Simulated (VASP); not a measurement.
# Si (R-3m) in VASP: notebook, part 2 of 2

VASP 6.6.1. Earlier steps stand in the parts before.

## (3) Single point, r2SCAN (layers slid over each other)

Contents of POSCAR:

```
Si
1.0
    2.7221053412     -2.7221053412      0.0000000000
    2.7221053412      0.0000000000     -2.7221053412
    9.0736844707      3.6294737883      3.6294737883
Si
6
Direct
    0.3055777778      0.3055777778      0.5416333333
    0.8611333333     -0.1388666667      0.2083000000
   -0.2499777778     -0.2499777778      0.8749666667
    0.1389111111      0.1389111111      0.7916333333
    0.6944666667      0.6944666667      0.4583000000
    0.2500222222      0.2500222222      0.1249666667
```

Contents of INCAR.step1:

```
PREC = Accurate ; ENCUT = 520
ISMEAR = 0 ; SIGMA = 0.05
LREAL = F ; LASPH = T
NELM = 80 ; ISYM = 0
NBANDS = 21 ; GGA = PE
ALGO = Normal ; EDIFF = 1E-4
LWAVE = T ; LCHARG = F
```

Contents of INCAR.step2:

```
PREC = Accurate ; ENCUT = 520
EDIFF = 1E-7 ; ISMEAR = 0
SIGMA = 0.05 ; LREAL = F
LASPH = T ; NELM = 80
ALGO = Normal ; ISIF = 2
LWAVE = F ; LCHARG = T
METAGGA = R2SCAN ; LMIXTAU = T
LELF = T ; LVHAR = T
ISYM = 0 ; NBANDS = 21
ISTART = 1
```

Contents of KPOINTS:

```
regular mesh
0
Gamma
  8 8 3
```

Potentials or basis: VASP PAW PBE potentials, release 64 (Si).

Launch:

```console
> cat potpaw_PBE.64/Si/POTCAR > POTCAR
> cp INCAR.step1 INCAR
> mpirun -np 1 vasp_std > vasp.out
> cp INCAR.step2 INCAR
> mpirun -np 1 vasp_std > vasp.out
```

OUTCAR:

```text
PREC = Accurate
   ENCUT = 520
   EDIFF = 1E-7
   ISMEAR = 0
   LREAL = F
   LASPH = T
   NELM = 80
   ISIF = 2
   METAGGA = R2SCAN
   ISYM = 0
   ISTART = 1

 ion  position               nearest neighbor table
   1  0.306  0.306  0.542-   5 2.36   5 2.36   4 2.36   5 2.36
   2  0.861  0.861  0.208-   6 2.36   6 2.36   5 2.36   6 2.36
   3  0.750  0.750  0.875-   4 2.36   4 2.36   4 2.36
   4  0.139  0.139  0.792-   3 2.36   1 2.36   3 2.36   3 2.36
   5  0.694  0.694  0.458-   1 2.36   1 2.36   2 2.36   1 2.36
   6  0.250  0.250  0.125-   2 2.36   2 2.36   2 2.36

IMPORTANT INFORMATION: All symmetrisations will be switched off!
NOSYMM: (Re-)initialisation of all symmetry stuff for point group C_1.

----------------------------------------------------------------------------------------

                                     Primitive cell

  volume of cell :     121.0225

  direct lattice vectors                    reciprocal lattice vectors
     2.722105341 -2.722105341  0.000000000     0.081636158 -0.285726554  0.081636158
     2.722105341  0.000000000 -2.722105341     0.081636158  0.081636158 -0.285726554
     9.073684471  3.629473788  3.629473788     0.061227119  0.061227119  0.061227119

  length of vectors
     3.849638292  3.849638292 10.424869775     0.308169739  0.308169739  0.106048480

  position of ions in fractional coordinates (direct lattice)
     0.305577778  0.305577778  0.541633333
     0.861133333  0.861133333  0.208300000
     0.750022222  0.750022222  0.874966667
     0.138911111  0.138911111  0.791633333
     0.694466667  0.694466667  0.458300000
     0.250022222  0.250022222  0.124966667

  ion indices of the primitive-cell ions
   primitive index   ion index
                 1           1
                 2           2
                 3           3
                 4           4
                 5           5
                 6           6

----------------------------------------------------------------------------------------
[... 115 lines left out ...]
  Thomas-Fermi vector in A             =   2.083446
   LORBIT       =      0    0 simple, 1 ext, 2 COOP (PROOUT), +10 PAW based schemes
   METAGGA = R2SCAN    functional components
   LHFCALC =     F    Hartree Fock is set to
   AEXX    =    0.0000 exact exchange contribution
   IVDW    =     0    specifies the selected vdW correction
   LEPSILON=     F    determine dielectric tensor
   LRPA    =     F    only Hartree local field effects (RPA)
 non-spin polarized calculation
 Gauss-broadening in eV      SIGMA  =   0.05
  energy-cutoff  :      520.00
  volume of cell :      121.02
 maximum number of plane-waves:      3291
 NGX is ok and might be reduce to    30
   NGX = 15   NGY = 15   NGZ = 39

 number of electron      24.0000000 magnetization

 Free energy of the ion-electron system (eV)
  ---------------------------------------------------
  ext. energy  EPLUGINS =         0.00000000
  ---------------------------------------------------
  free energy    TOTEN  =       -51.07489771 eV

  energy without entropy =      -51.07423457  energy(sigma->0) =      -51.07456614

 E-fermi :   5.5075     XC(G=0):  -9.9261

 val. band max:        5.5064132053   @ k =  -0.3750   0.0000   0.3333
 cond. band min:       5.6050635141   @ k =  -0.3750   0.2500   0.0000
 fundamental gap:      0.0986503088
 Fermi energy:         5.5075103789

 k-point     1 :       0.0000    0.0000    0.0000
  band No.  band energies     occupation
      1      -6.7689      2.00000
      2      -5.4181      2.00000
      3      -5.2867      2.00000
      4       0.0476      2.00000
      5       0.6423      2.00000
      6       4.5517      2.00000
[... 565 lines left out ...]
     20      10.9792      0.00000
     21      11.8688      0.00000

 [... further k-points ...]

------------------------ aborting loop because EDIFF is reached ----------------------------------------

  FORCE on cell =-STRESS in cart. coord.  units (eV):
  Direction    XX          YY          ZZ          XY          YZ          ZX
  --------------------------------------------------------------------------------------
  -------------------------------------------------------------------------------------
  Total       -1.4934334     -1.6374516     -1.6374518      0.8223695      0.6052631      0.8223695
  in kB      -19.7710808    -21.6776915    -21.6776931     10.8870829      8.0128814     10.8870827
  external PRESSURE =     -21.0421551 kB  Pullay stress =       0.0000000 kB

 VOLUME and BASIS-vectors are now :
 -----------------------------------------------------------------------------
  energy-cutoff  :      520.00
  volume of cell :      121.02
      direct lattice vectors                 reciprocal lattice vectors
     2.722105341 -2.722105341  0.000000000     0.081636158 -0.285726554  0.081636158
     2.722105341  0.000000000 -2.722105341     0.081636158  0.081636158 -0.285726554
     9.073684471  3.629473788  3.629473788     0.061227119  0.061227119  0.061227119

 POSITION                                       TOTAL-FORCE (eV/Angst)
 -----------------------------------------------------------------------------------
      6.57824      1.13403      1.13403        -0.105233     -0.103529     -0.103529
      6.57824     -1.58808     -1.58808        -0.070654     -0.062095     -0.062095
     12.02245      1.13403      1.13403         0.034673      0.073783      0.073783
      7.93929      2.49508      2.49508         0.070653      0.062093      0.062093
      7.93929     -0.22702     -0.22702         0.105234      0.103531      0.103531
      2.49508     -0.22702     -0.22702        -0.034672     -0.073782     -0.073782
 -----------------------------------------------------------------------------------
    total drift:                                0.000002      0.000000      0.000000

  FREE ENERGIE OF THE ION-ELECTRON SYSTEM (eV)
  ---------------------------------------------------
  free  energy   TOTEN  =       -51.0748977100 eV

  energy  without entropy=      -51.0742345730  energy(sigma->0) =      -51.07456614
```

Wall time 8.7 min (1 thread of Intel Xeon 6975P-C (Granite Rapids), shared host); peak memory 0.37 GiB.

What came out:

| Item | Value |
| --- | --- |
| Free energy | -51.0749 eV |
| Pressure | -2.1 GPa |
| Largest force | 0.180 eV/Å |
| Band gap on the k mesh | zero (bands 12 and 13 overlap by 1.06 eV) |

Forces in eV/Å, atoms in the order of the input:
```
Si  -0.105 -0.104 -0.104
Si  -0.071 -0.062 -0.062
Si   0.035  0.074  0.074
Si   0.071  0.062  0.062
Si   0.105  0.104  0.104
Si  -0.035 -0.074 -0.074
```

Caveat: the cell differs from its parent crystal (layers slid over each other); the PAW data sets were made with another functional, which shifts forces and pressure a little.
